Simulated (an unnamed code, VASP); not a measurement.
# BP in two plane-wave programs, part 2 of 2

Wanted: the spread between two codes on one cell, functional and k mesh. Of the first pair: The cell is taken from a series of runs on this material, whose earlier steps may have relaxed, scaled, displaced or heated it; both programs get it as it stands.

VASP 6.6.1 and the unnamed code.

So far: Starting point; the unnamed code: relaxation of cell and atoms, PBEsol, pair 1; VASP: relaxation of cell and atoms, PBEsol, pair 1; Differences.

### 5. VASP: relaxation of cell and atoms, PBEsol, pair 2

Level of this step: PBEsol; plane waves and PAW (B, P) (VASP).

The relaxed volume is the usual yardstick between codes: in a stiff, nearly cubic crystal its relative difference is about their pressure difference at one cell divided by the bulk modulus.

Input file INCAR:

```
SYSTEM = BP
PREC = Accurate
ENCUT = 500
EDIFF = 1E-07
NELM = 120
ISMEAR = 0
SIGMA = 0.02
LREAL = .FALSE.
ALGO = Normal
GGA = PS
NBANDS = 14
LORBIT = 11
LWAVE = .FALSE.
LCHARG = .FALSE.
ISIF = 3
IBRION = 2
NSW = 80
EDIFFG = -0.005
LASPH = .TRUE.
GGA_COMPAT = .FALSE.
NELMIN = 4
EFERMI = MIDGAP
KPAR = 2
```

Input file POSCAR:

```
BP
1.0
    3.1883160000      0.0000000000      0.0000000000
   -1.5941580000      2.7611620000      0.0000000000
    0.0000000000      0.0000000000      5.2900740000
B P
2 2
Direct
    0.6666664856      0.3333333333      0.5004073667
    0.3333331522      0.6666666667      0.0004073667
    0.6666664856      0.3333333333      0.8745925860
    0.3333331522      0.6666666667      0.3745925861
```

Input file KPOINTS:

```
Automatic mesh
0
Gamma
9 9 4
0 0 0
```

Potentials, in the order of the species: B and P (PBE family, release 64).

Started as:

```
$ mpirun -np 2 vasp_std
```

Numbers of over 12 decimals in the logs are rounded to 6 here.

The program printed:

```text
[banner, memory and clock lines left out]
running    2 mpi-ranks, on    1 nodes
[...]
[... a notice as in an earlier step ...]

 LDA part: xc-table for (Slater+PW92), standard interpolation
 POSCAR, INCAR and KPOINTS ok, starting setup
[...]
entering main loop
       N       E                     dE             d eps       ncg     rms          rms(c)
DAV:   1     0.343894641825E+02    0.34389E+02   -0.69217E+03  1008   0.981E+02
DAV:   2    -0.262517137655E+02   -0.60641E+02   -0.55355E+02  1420   0.164E+02
DAV:   3    -0.287178786642E+02   -0.24662E+01   -0.24490E+01  1368   0.327E+01
DAV:   4    -0.287379709964E+02   -0.20092E-01   -0.20088E-01  1182   0.358E+00
[...]
DAV:  11    -0.273078433698E+02   -0.12238E-04   -0.12249E-05  1296   0.247E-02    0.257E-02
DAV:  12    -0.273078440774E+02   -0.70758E-06   -0.31253E-06  1158   0.104E-02    0.371E-03
DAV:  13    -0.273078441457E+02   -0.68227E-07   -0.29515E-07  1278   0.357E-03
   1 F= -.27307844E+02 E0= -.27307844E+02  d E =-.273078E+02
[...]
DAV:   8    -0.273084742312E+02   -0.80315E-07   -0.31506E-08   600   0.126E-03
   2 F= -.27308474E+02 E0= -.27308474E+02  d E =-.630086E-03
 trial-energy change:   -0.000630  1 .order   -0.000615   -0.005417    0.004186
 step:   0.5663(harm=  0.5641)  dis= 0.00008  next Energy=   -27.309381 (dE=-0.154E-02)
[...]
N       E                     dE             d eps       ncg     rms          rms(c)
DAV:   1    -0.273100394672E+02   -0.15653E-02   -0.15952E-02  1122   0.949E-01    0.165E-01
DAV:   2    -0.273095440644E+02    0.49540E-03   -0.70684E-04  1206   0.181E-01    0.102E-01
DAV:   3    -0.273093870552E+02    0.15701E-03   -0.38082E-04  1122   0.105E-01    0.295E-02
DAV:   4    -0.273093801583E+02    0.68969E-05   -0.13104E-05  1254   0.260E-02    0.227E-02
DAV:   5    -0.273093745832E+02    0.55751E-05   -0.52502E-06  1086   0.148E-02    0.873E-03
DAV:   6    -0.273093742062E+02    0.37700E-06   -0.42967E-07  1164   0.404E-03    0.151E-03
DAV:   7    -0.273093740151E+02    0.19112E-06   -0.31125E-08   570   0.119E-03    0.662E-04
DAV:   8    -0.273093739726E+02    0.42541E-07   -0.67587E-09   558   0.565E-04
   3 F= -.27309374E+02 E0= -.27309374E+02  d E =-.152983E-02
[...]
reached required accuracy - stopping structural energy minimisation
```

Parts of OUTCAR (step 5):

```text
  Total       -0.0033770     -0.0033769      0.0032873      0.0000000      0.0000000      0.0000000
  in kB       -0.1171007     -0.1171007      0.1139918      0.0000000      0.0000000      0.0000000
  external PRESSURE =      -0.0400699 kB  Pullay stress =       0.0000000 kB

 POSITION                                       TOTAL-FORCE (eV/Angst)
 -----------------------------------------------------------------------------------
      1.59016      0.91808      2.63962        -0.000000     -0.000000      0.001359
     -0.00000      1.83616      0.00223        -0.000000      0.000000      0.001359
      1.59016      0.91808      4.61319         0.000000      0.000000     -0.001359
     -0.00000      1.83616      1.97581         0.000000      0.000000     -0.001359
 -----------------------------------------------------------------------------------
    total drift:                                0.000313     -0.000003     -0.000043

  FREE ENERGIE OF THE ION-ELECTRON SYSTEM (eV)
  ---------------------------------------------------
  free  energy   TOTEN  =       -27.3093739726 eV

  energy  without entropy=      -27.3093739726  energy(sigma->0) =      -27.30937397

[... 2 parts as in an earlier step ...]

[... 2 further parts left out ...]
[key lines of the parts left out:]
E-fermi :   8.2657
```

### 6. The unnamed code: relaxation of cell and atoms, PBEsol, pair 2

The same cell, functional, mesh and smearing now go to the unnamed code, which takes its cutoff from its data sets.

The cell is taken from a series of runs on this material, whose earlier steps may have relaxed, scaled, displaced or heated it; both programs get it as it stands.

Input file input.yaml:

```yaml
crystal:
  lattice:
    - [3.1883156361, 0.0, 0.0]
    - [-1.5941578181, 2.7611623362, 0.0]
    - [0.0, 0.0, 5.29007353]
  atoms:
    - { symbol: B, position: [0.66666667, 0.33333333, 0.50040734] }
    - { symbol: B, position: [0.33333333, 0.66666667, 0.00040734] }
    - { symbol: P, position: [0.66666667, 0.33333333, 0.87459266] }
    - { symbol: P, position: [0.33333333, 0.66666667, 0.37459266] }
kpoints:
  mp_grid: { grid: [9, 9, 4] }
hamiltonian:
  xc: pbesol
scf:
  occupations: { method: gaussian, width: 0.02 }
output:
  forces: true
  stress: true
  eigenvalues: true
relax:
  adjacent_minimum: "off"
  f_tol: 0.005
  max_steps: 80
  cell: { stress_tol: 0.05 }
```

Started as:

```
$ dft run input.yaml --threads 8 --pin off --max-ram 14336MiB --backend cpu --events-out ev --progress --plain --runs-dir out
```

The program printed:

```text
[...]
Crystal: 4 atoms, lattice volume = 46.571 Å³
Basis set: ecut = 420 eV, 917 PW (Γ), exchange–correlation on 48×48×72 points (8 copies of the dense FFT grid, shifted against one another)
Bands: 12, of which v1, the nominal top of the filled ones, is band 8 counted from 1 (7 counted from 0)
Symmetry: 12 space group operations
[...]
k-points: 36 of 324 (time reversal used)
[...]
cell:  # Å, volume = 46.1756 Å³
    - [3.179564, 2.878824011376821e-11, 0]
    - [-1.589782, 2.753583, -2.5346914715497733e-19]
    - [0, -5.373735685414465e-19, 5.274078]
  atoms:
    - { symbol: B, position: [0.666667, 0.333333, 0.500432] }
    - { symbol: B, position: [0.333333, 0.666667, 0.000432364] }
    - { symbol: P, position: [0.666667, 0.333333, 0.874568] }
    - { symbol: P, position: [0.333333, 0.666667, 0.374568] }
[key lines of the parts left out:]
SCF converged after 4 iterations
Free energy (F): -1787.140520 eV
Fermi energy:    10.115084 eV
P = ⅓ Tr σ = -0.0096 GPa (-0.096 kbar)
```

Wall time 3.4 s (8 threads of Intel Xeon 6975P-C (Granite Rapids), shared host).

### 7. Side by side

Both answers:

```tsv
quantity	unnamed code	VASP	difference
volume (Å³)	46.18	46.20	-0.06 %
edge a after relaxation, in the typed setting (Å)	3.180	3.180	-0.02 %
edge c after relaxation, in the typed setting (Å)	5.274	5.275	-0.01 %
```

### 8. VASP: relaxation of cell and atoms, BLYP

The relaxed volume is the usual yardstick between codes: in a stiff, nearly cubic crystal its relative difference is about their pressure difference at one cell divided by the bulk modulus.

INCAR, as its differences from that of step 5:

```diff
@@ -6,6 +6,10 @@
 ISMEAR = 0
-SIGMA = 0.02
+SIGMA = 0.01
 LREAL = .FALSE.
 ALGO = Normal
-GGA = PS
+GGA = B5
+ALDAX = 1
+AGGAX = 1
+AGGAC = 1
+ALDAC = 0
 NBANDS = 14
```

Input file POSCAR:

```
BP
1.0
    3.2330990507     -0.0000000098      0.0000000000
   -1.6165500422      2.7999460355      0.0000000000
    0.0000000000      0.0000000000      5.3602136935
B P
2 2
Direct
    0.6666667715      0.3333332285      0.5002396162
    0.3333334381      0.6666665619      0.0002396162
    0.6666667715      0.3333332285      0.8747603601
    0.3333334381      0.6666665619      0.3747603601
```

KPOINTS is that of step 5.

Started as:

```
$ mpirun -np 2 vasp_std
```

The program printed:

```text
[banner, memory and clock lines left out]
running    2 mpi-ranks, on    1 nodes
[...]
[... a notice as in an earlier step ...]

 LDA part: xc-table for (Slater(with rela. corr.)+VWN5), standard interpolation
 POSCAR, INCAR and KPOINTS ok, starting setup
[...]
entering main loop
       N       E                     dE             d eps       ncg     rms          rms(c)
DAV:   1     0.385981757895E+02    0.38598E+02   -0.68182E+03  1008   0.970E+02
DAV:   2    -0.219099996675E+02   -0.60508E+02   -0.55603E+02  1426   0.166E+02
DAV:   3    -0.244094903964E+02   -0.24995E+01   -0.24792E+01  1370   0.325E+01
DAV:   4    -0.244345433829E+02   -0.25053E-01   -0.25044E-01  1234   0.381E+00
[...]
DAV:  11    -0.230983420864E+02   -0.45100E-05   -0.53970E-05  1200   0.565E-02    0.545E-02
DAV:  12    -0.230983421364E+02   -0.50005E-07   -0.22900E-05  1272   0.303E-02    0.912E-03
DAV:  13    -0.230983422204E+02   -0.84011E-07   -0.81124E-07  1290   0.692E-03
   1 F= -.23098342E+02 E0= -.23098342E+02  d E =-.230983E+02
[...]
N       E                     dE             d eps       ncg     rms          rms(c)
DAV:   1    -0.230983543053E+02   -0.12169E-04   -0.27178E-04  1134   0.122E-01    0.224E-02
DAV:   2    -0.230983460270E+02    0.82783E-05   -0.12713E-05  1236   0.242E-02    0.135E-02
DAV:   3    -0.230983439046E+02    0.21224E-05   -0.60421E-06  1152   0.133E-02    0.272E-03
DAV:   4    -0.230983439653E+02   -0.60662E-07   -0.28108E-07  1140   0.383E-03
   2 F= -.23098344E+02 E0= -.23098344E+02  d E =-.174484E-05
 trial-energy change:   -0.000002  1 .order   -0.000003   -0.000016    0.000010
 step:   0.5446(harm=  0.6094)  dis= 0.00002  next Energy=   -23.098346 (dE=-0.421E-05)
 reached required accuracy - stopping structural energy minimisation
```

From OUTCAR (step 8):

```text
  Total        0.0145605      0.0145605      0.0105622     -0.0000000      0.0000000      0.0000000
  in kB        0.4811276      0.4811276      0.3490108     -0.0000001      0.0000000      0.0000000
  external PRESSURE =       0.4370887 kB  Pullay stress =       0.0000000 kB

 POSITION                                       TOTAL-FORCE (eV/Angst)
 -----------------------------------------------------------------------------------
      1.61609      0.93305      2.68087        -0.000000      0.000000      0.001313
      0.00000      1.86610      0.00125         0.000000     -0.000000      0.001313
      1.61609      0.93305      4.68808         0.000000      0.000000     -0.001313
      0.00000      1.86610      2.00846         0.000000     -0.000000     -0.001313
 -----------------------------------------------------------------------------------
    total drift:                               -0.000198      0.000114     -0.000104

  FREE ENERGIE OF THE ION-ELECTRON SYSTEM (eV)
  ---------------------------------------------------
  free  energy   TOTEN  =       -23.0983439653 eV

  energy  without entropy=      -23.0983439653  energy(sigma->0) =      -23.09834397

[... 2 parts as in an earlier step ...]

[... 2 further parts left out ...]
[key lines of the parts left out:]
E-fermi :   8.3953
```

### 9. The unnamed code: relaxation of cell and atoms, BLYP

Its own start cell and the same functional (in two slightly different forms) and mesh now go to the unnamed code, which takes its cutoff from its data sets.

The two relaxations start from unlike cells of this crystal, so only their ends are compared.

Input file input.yaml:

```yaml
crystal:
  lattice:
    - [3.1795290913, 0.0, 0.0]
    - [-1.5897645457, 2.7535529651, 0.0]
    - [0.0, 0.0, 5.2740187649]
  atoms:
    - { symbol: B, position: [0.6666666667, 0.3333333333, 0.5004325751] }
    - { symbol: B, position: [0.3333333333, 0.6666666667, 0.0004325751] }
    - { symbol: P, position: [0.6666666667, 0.3333333333, 0.8745674249] }
    - { symbol: P, position: [0.3333333333, 0.6666666667, 0.3745674249] }
kpoints:
  mp_grid: { grid: [9, 9, 4] }
hamiltonian:
  xc: blyp
  pseudopotentials: { kind: nc }
scf:
  occupations: { method: fixed }
output:
  forces: true
  stress: true
  eigenvalues: true
  write_density: true
  write_potential: true
  elf: true
  volumetric_format: npy
relax:
  adjacent_minimum: "off"
  f_tol: 0.001
  max_steps: 60
  cell: { stress_tol: 0.01 }
```

Started as:

```
$ dft run input.yaml --threads 8 --pin off --max-ram 14336MiB --backend cpu --events-out ev --progress --plain --runs-dir out
```

The program printed:

```text
[...]
Crystal: 4 atoms, lattice volume = 46.174 Å³
Basis set: ecut = 1116 eV, 3887 PW (Γ), exchange–correlation on 72×72×120 points (8 copies of the dense FFT grid, shifted against one another)
Bands: 12, of which v1, the nominal top of the filled ones, is band 8 counted from 1 (7 counted from 0)
Symmetry: 12 space group operations
[...]
k-points: 36 of 324 (time reversal used)
[...]
cell:  # Å, volume = 48.9771 Å³
    - [3.243100, 2.944475863790451e-11, 5.608910612058603e-19]
    - [-1.621550, 2.808607, -2.804455306165891e-19]
    - [9.303736172689026e-19, 0, 5.377023]
  atoms:
    - { symbol: B, position: [0.666667, 0.333333, 0.500247] }
    - { symbol: B, position: [0.333333, 0.666667, 0.00024669] }
    - { symbol: P, position: [0.666667, 0.333333, 0.874753] }
    - { symbol: P, position: [0.333333, 0.666667, 0.374753] }
[key lines of the parts left out:]
SCF converged after 7 iterations
Free energy (F): -535.926631 eV
Fermi energy:    9.287108 eV
P = ⅓ Tr σ = 0.0001 GPa (0.001 kbar)
```

Wall time 10 s (8 threads of Intel Xeon 6975P-C (Granite Rapids), shared host).

### 10. Differences

What differs besides the data sets and the points named for the pairs above, as far as they apply: the cutoff is 1116 eV in the unnamed code and 500 eV in VASP; VASP's log shows a relativistic correction to its local exchange, the unnamed code's none. Total energies have different zeros and are not compared.

Compared:

```tsv
quantity	unnamed code	VASP	difference
volume (Å³)	48.98	48.49	+1.01 %
edge a after relaxation, in the typed setting (Å)	3.243	3.232	+0.34 %
edge c after relaxation, in the typed setting (Å)	5.377	5.359	+0.33 %
```

### 11. Outcome

```yaml
difference_in_volume_relaxation_of_cell_and_atoms_pbesol_pair_1: -0.059 %
difference_in_volume_relaxation_of_cell_and_atoms_pbesol_pair_2: -0.061 %
difference_in_volume_relaxation_of_cell_and_atoms_blyp: 1.0 %
```

In words: The difference in volume is 1.0 % (relaxation of cell and atoms, BLYP), within the 1.2 % picked in this series as the mark of a large difference, as far as the stopping tolerances let one tell. 2 further pairs of this series are not shown here. How closely two codes agree says nothing of how well the functional describes the real material.

[Lines on the potential files, build, host, timing and source positions are cut from VASP's logs without a mark.]

[Logs are printed without paths, hosts, clocks, repeated set-up lines and the standing remarks that a program may print on its own settings, such as how far it seeks lower states.]

[Hosts, paths, dates, database ids (printed as entryN), source tags and the programs' standing remarks are cut or masked in the printed files.]

[VASP runs that did not converge can be left out without a line of their own.]
